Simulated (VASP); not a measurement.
# Ti2Sn (P6_3/mmc) in VASP: further runs

Ti2Sn is run at these levels: r2SCAN; tasks: single point.

All numbers are computed with VASP 6.6.1; they aren't measurements. Logs are shortened: lines on timing, memory, paths and dates and some standing lists are left out, and cuts for length are marked.

**1. The cell of the first run**

The structure is hexagonal, space group P6_3/mmc (No. 194). The conventional cell has a = 4.635 Å, b = 4.635 Å, c = 5.509 Å, α = 90.00°, β = 90.00°, γ = 120.00°. Within 3.5 Å of Ti (site symmetry -6m2) lie 5 Sn at 2.68 to 2.75 Å and 6 Ti at 3.01 Å. Ti (site symmetry -3m) has 8 Ti at 2.75 to 3.01 Å and 6 Sn at 3.01 Å within 3.6 Å. Sn (site symmetry -6m2) has 11 Ti at 2.68 to 3.01 Å within 3.5 Å.

**2. Single point, r2SCAN**

POSCAR

```
Ti2Sn
1.0
    4.6353016267     -0.0000000029      0.0000000000
   -2.3176508108      4.0142889643      0.0000000000
    0.0000000000      0.0000000000      5.5093308600
Ti Sn
4 2
Direct
    0.3333333333      0.6666666667      0.7500000000
    0.6666666667      0.3333333333      0.2500000000
    0.0000000000      0.0000000000      0.0000000000
    0.0000000000      0.0000000000      0.5000000000
    0.3333333333      0.6666666667      0.2500000000
    0.6666666667      0.3333333333      0.7500000000
```

INCAR.step1

```
ALGO = Normal ; EDIFF = 1E-5
ENCUT = 550 ; GGA = PE
GGA_COMPAT = False ; ISMEAR = -1
LASPH = True ; LCHARG = False
LREAL = False ; LWAVE = True
NBANDS = 47 ; NELM = 120
PREC = Accurate ; SIGMA = 0.1
```

INCAR.step2

```
ALGO = Normal ; EDIFF = 1E-6
ENCUT = 550 ; GGA_COMPAT = False
ISIF = 2 ; ISMEAR = -1
ISTART = 1 ; LASPH = True
LCHARG = False ; LMIXTAU = True
LREAL = False ; LWAVE = False
METAGGA = R2SCAN ; NBANDS = 47
NELM = 120 ; PREC = Accurate
SIGMA = 0.1
```

KPOINTS

```
k-points
0
Gamma
  8 8 6
```

Potentials or basis: VASP PAW PBE potentials, release 64 (Ti_sv, Sn_d).

Launch:

```sh
cat potpaw_PBE.64/Ti_sv/POTCAR potpaw_PBE.64/Sn_d/POTCAR > POTCAR
cp INCAR.step1 INCAR
mpirun -np 1 vasp_std > vasp.out
cp INCAR.step2 INCAR
mpirun -np 1 vasp_std > vasp.out
```

OUTCAR:

```text
EDIFF = 1E-6
   ENCUT = 550
   ISIF = 2
   ISMEAR = -1
   ISTART = 1
   LASPH = True
   LREAL = False
   METAGGA = R2SCAN
   NELM = 120
   PREC = Accurate

 ion  position               nearest neighbor table
   1  0.333  0.667  0.750-   6 2.68   6 2.68   6 2.68   5 2.75   5 2.75
   2  0.667  0.333  0.250-   5 2.68   5 2.68   5 2.68   6 2.75   6 2.75
   3  0.000  0.000  0.000-   4 2.75   4 2.75   6 3.01   5 3.01   5 3.01   6 3.01   6 3.01   5 3.01

   4  0.000  0.000  0.500-   3 2.75   3 2.75   6 3.01   5 3.01   5 3.01   6 3.01   6 3.01   5 3.01

   5  0.333  0.667  0.250-   2 2.68   2 2.68   2 2.68   1 2.75   1 2.75   3 3.01   4 3.01   4 3.01
                             3 3.01   4 3.01   3 3.01
   6  0.667  0.333  0.750-   1 2.68   1 2.68   1 2.68   2 2.75   2 2.75   3 3.01   4 3.01   3 3.01
                             4 3.01   3 3.01   4 3.01

  LATTYP: Found a hexagonal cell.
 ALAT       =     4.6353016267
 C/A-ratio  =     1.1885593007

  Lattice vectors:

 A1 = (   4.6353016267,  -0.0000000029,   0.0000000000)
 A2 = (  -2.3176508108,   4.0142889643,   0.0000000000)
 A3 = (   0.0000000000,   0.0000000000,   5.5093308600)

Analysis of symmetry for initial positions (statically):
=====================================================================
 Subroutine PRICEL returns:
 Original cell was already a primitive cell.

 Routine SETGRP: Setting up the symmetry group for a
 hexagonal supercell.

 Subroutine GETGRP returns: Found 24 space group operations
 (whereof 12 operations were pure point group operations)
 out of a pool of 24 trial point group operations.

The static configuration has the point symmetry D_3d.
 The point group associated with its full space group is D_6h.

Analysis of symmetry for dynamics (positions and initial velocities):
=====================================================================
 Subroutine PRICEL returns:
 Original cell was already a primitive cell.

 Routine SETGRP: Setting up the symmetry group for a
 hexagonal supercell.

 Subroutine GETGRP returns: Found 24 space group operations
 (whereof 12 operations were pure point group operations)
 out of a pool of 24 trial point group operations.

The dynamic configuration has the point symmetry D_3d.
 The point group associated with its full space group is D_6h.

 Subroutine INISYM returns: Found 24 space group operations
 (whereof 12 operations are pure point group operations),
 and found     1 'primitive' translations

----------------------------------------------------------------------------------------

                                     Primitive cell

  volume of cell :     102.5145

  direct lattice vectors                    reciprocal lattice vectors
     4.635301627 -0.000000003  0.000000000     0.215735691  0.124555059  0.000000000
    -2.317650811  4.014288964  0.000000000     0.000000000  0.249110119  0.000000000
     0.000000000  0.000000000  5.509330860     0.000000000  0.000000000  0.181510246

  length of vectors
     4.635301627  4.635301627  5.509330860     0.249110119  0.249110119  0.181510246

  position of ions in fractional coordinates (direct lattice)
     0.333333333  0.666666667  0.750000000
     0.666666667  0.333333333  0.250000000
     0.000000000  0.000000000  0.000000000
     0.000000000  0.000000000  0.500000000
     0.333333333  0.666666667  0.250000000
     0.666666667  0.333333333  0.750000000

  ion indices of the primitive-cell ions
   primitive index   ion index
                 1           1
                 2           2
                 3           3
                 4           4
                 5           5
                 6           6

----------------------------------------------------------------------------------------

 KPOINTS: k-points

Automatic generation of k-mesh.
 Grid dimensions read from file:
 generate k-points for:    8    8    6

 Generating k-lattice:

  Cartesian coordinates                     Fractional coordinates (reciprocal lattice)
     0.026966961  0.015569382  0.000000000     0.125000000  0.000000000  0.000000000
     0.000000000  0.031138765  0.000000000     0.000000000  0.125000000  0.000000000
     0.000000000  0.000000000  0.030251708     0.000000000  0.000000000  0.166666667

  Length of vectors
     0.031138765  0.031138765  0.030251708

  Shift w.r.t. Gamma in fractional coordinates (k-lattice)
     0.000000000  0.000000000  0.000000000

 Subroutine IBZKPT returns following result:
 ===========================================

 Found     40 irreducible k-points:

 Following reciprocal coordinates:
            Coordinates               Weight
  0.000000  0.000000  0.000000      1.000000
  0.125000  0.000000  0.000000      6.000000
  0.250000  0.000000  0.000000      6.000000
  0.375000  0.000000  0.000000      6.000000
  0.500000  0.000000  0.000000      3.000000
  0.125000  0.125000  0.000000      6.000000
[... 16 lines left out ...]
  0.250000  0.000000  0.333333     12.000000
  0.375000  0.000000  0.333333     12.000000
 [... further k-points ...]
   k-points           NKPTS =     40   k-points in BZ     NKDIM =     40   number of bands    NBANDS=     47
   number of dos      NEDOS =    301   number of ions     NIONS =      6
   total plane-waves  NPLWV =  54432
   dimension x,y,z NGX =    36 NGY =   36 NGZ =   42
   dimension x,y,z NGXF=    72 NGYF=   72 NGZF=   84
   ions per type =               4   2
   NGX,Y,Z   is equivalent  to a cutoff of  12.91, 12.91, 12.67 a.u.
   NGXF,Y,Z  is equivalent  to a cutoff of  25.82, 25.82, 25.35 a.u.
 SYSTEM =  unknown system
   PREC   = accura    normal or accurate (medium, high low for compatibility)
   ISTART =      1    job   : 0-new  1-cont  2-samecut
   ICHARG =      0    charge: 1-file 2-atom 10-const
   ISPIN  =      1    spin polarized calculation?
   LNONCOLLINEAR =      F non collinear calculations
   LSORBIT =      F    spin-orbit coupling
   LASPH  =      T    aspherical Exc in radial PAW
   ENCUT  =  550.0 eV  40.42 Ry    6.36 a.u.   8.86  8.86 10.54*2*pi/ulx,y,z
   NELM   =    120;   NELMIN=  2; NELMDL=  0     # of ELM steps
   EDIFF  = 0.1E-05   stopping-criterion for ELM
   LREAL  =      F    real-space projection
   EDIFFG = 0.1E-04   stopping-criterion for IOM
   NSW    =      0    number of steps for IOM
   IBRION =     -1    ionic relax: 0-MD 1-quasi-New 2-CG
   NFREE  =      0    steps in history (QN), initial steepest desc. (CG)
   ISIF   =      2    stress and relaxation
   ISYM   =      2    0-nonsym 1-usesym 2-fastsym
   POTIM  = 0.5000    time-step for ionic-motion
   TEBEG  =    0.0;   TEEND  =   0.0 temperature during run
   PSTRESS=    0.0 pullay stress
   NELECT =      76.0000    total number of electrons
   NUPDOWN=      -1.0000    fix difference up-down
   EMIN   =  10.00;   EMAX   =-10.00  energy-range for DOS
   EFERMI =   0.00;   METHOD = LEGACY
   ISMEAR =    -1;   SIGMA  =   0.10  broadening in eV -4-tet -1-fermi 0-gaus
   EFERMI_NEDOS =   21; number of points for ismear=-14 and -15
   IALGO  =     38    algorithm
   IMIX   =      4    mixing-type and parameters
     AMIX     =   0.40;   BMIX     =  1.00
     AMIX_MAG =   1.60;   BMIX_MAG =  1.00
  volume/ion in A,a.u.               =      17.09       115.30
  Fermi-wavevector in a.u.,A,eV,Ry     =   1.481668  2.799946 29.869410  2.195340
  Thomas-Fermi vector in A             =   2.595550
   LORBIT       =      0    0 simple, 1 ext, 2 COOP (PROOUT), +10 PAW based schemes
   METAGGA = R2SCAN    functional components
   LHFCALC =     F    Hartree Fock is set to
   AEXX    =    0.0000 exact exchange contribution
   IVDW    =     0    specifies the selected vdW correction
   LEPSILON=     F    determine dielectric tensor
   LRPA    =     F    only Hartree local field effects (RPA)
 non-spin polarized calculation
  energy-cutoff  :      550.00
  volume of cell :      102.51
 maximum number of plane-waves:      3023
 NGX is ok and might be reduce to    36
   NGX = 17   NGY = 17   NGZ = 21

 number of electron      75.9999966 magnetization

 Free energy of the ion-electron system (eV)
  ---------------------------------------------------
  ext. energy  EPLUGINS =         0.00000000
  ---------------------------------------------------
  free energy    TOTEN  =      -103.42347865 eV

  energy without entropy =     -103.31617375  energy(sigma->0) =     -103.36982620

 E-fermi :  10.6143     XC(G=0): -12.9880

 val. band max:       10.5976783130   @ k =   0.5000   0.0000   0.1667
 cond. band min:      10.7718170002   @ k =   0.3750   0.1250   0.3333
 fundamental gap:      0.1741386872
 Fermi energy:        10.6143499311

 k-point     1 :       0.0000    0.0000    0.0000
  band No.  band energies     occupation
      1     -48.5990      2.00000
      2     -48.5849      2.00000
      3     -48.3956      2.00000
      4     -48.3273      2.00000
      5     -24.0019      2.00000
      6     -23.9670      2.00000
[... 39 lines left out ...]
     46      13.1783      0.00000
     47      13.2594      0.00000

 k-point     2 :       0.1250    0.0000    0.0000
  band No.  band energies     occupation
      1     -48.5976      2.00000
      2     -48.5850      2.00000
      3     -48.3969      2.00000
      4     -48.3273      2.00000
      5     -24.0061      2.00000
      6     -23.9679      2.00000
[... 39 lines left out ...]
     46      13.1587      0.00000
     47      13.6653      0.00000

 k-point     3 :       0.2500    0.0000    0.0000
  band No.  band energies     occupation
      1     -48.5940      2.00000
      2     -48.5853      2.00000
      3     -48.4000      2.00000
      4     -48.3272      2.00000
      5     -24.0152      2.00000
      6     -23.9709      2.00000
[... 1039 lines left out ...]
     46      12.8561      0.00000
     47      13.0323      0.00000

 k-point    24 :       0.3750    0.0000    0.3333
  band No.  band energies     occupation
      1     -48.5887      2.00000
      2     -48.5867      2.00000
      3     -48.3846      2.00000
      4     -48.3465      2.00000
      5     -24.0193      2.00000
      6     -23.9968      2.00000
[... 39 lines left out ...]
     46      12.6740      0.00000
     47      12.8045      0.00000

 [... further k-points ...]

------------------------ aborting loop because EDIFF is reached ----------------------------------------

  FORCE on cell =-STRESS in cart. coord.  units (eV):
  Direction    XX          YY          ZZ          XY          YZ          ZX
  --------------------------------------------------------------------------------------
  -------------------------------------------------------------------------------------
  Total        5.9156955      5.9156955      5.5081445      0.0000000      0.0000000      0.0000000
  in kB       92.4551074     92.4551074     86.0855826      0.0000000      0.0000000      0.0000000
  external PRESSURE =      90.3319324 kB  Pullay stress =       0.0000000 kB

 VOLUME and BASIS-vectors are now :
 -----------------------------------------------------------------------------
  energy-cutoff  :      550.00
  volume of cell :      102.51
      direct lattice vectors                 reciprocal lattice vectors
     4.635301627 -0.000000003  0.000000000     0.215735691  0.124555059  0.000000000
    -2.317650811  4.014288964  0.000000000     0.000000000  0.249110119  0.000000000
     0.000000000  0.000000000  5.509330860     0.000000000  0.000000000  0.181510246

 POSITION                                       TOTAL-FORCE (eV/Angst)
 -----------------------------------------------------------------------------------
      0.00000      2.67619      4.13200         0.000000      0.000000      0.000000
      2.31765      1.33810      1.37733         0.000000     -0.000000      0.000000
      0.00000      0.00000      0.00000        -0.000000      0.000000      0.000000
      0.00000      0.00000      2.75467        -0.000000      0.000000      0.000000
      0.00000      2.67619      1.37733        -0.000000      0.000000      0.000000
      2.31765      1.33810      4.13200        -0.000000      0.000000      0.000000
 -----------------------------------------------------------------------------------
    total drift:                                0.000000     -0.000000      0.000000

  FREE ENERGIE OF THE ION-ELECTRON SYSTEM (eV)
  ---------------------------------------------------
  free  energy   TOTEN  =      -103.4234786457 eV

  energy  without entropy=     -103.3161737526  energy(sigma->0) =     -103.36982620
```

Run time: 25 min. Hardware: 1 thread of Intel Xeon 8259CL, shared host; peak memory 0.34 GiB.

What came out:

- Free energy: -103.4235 eV
- Pressure: 9.0 GPa

Caveat: the cell stands under pressure; the PAW data sets were made with another functional, which shifts forces and pressure a little; spin-orbit coupling is left out, which moves the levels of the heavy elements.

(Continued in part 2 of 2.)
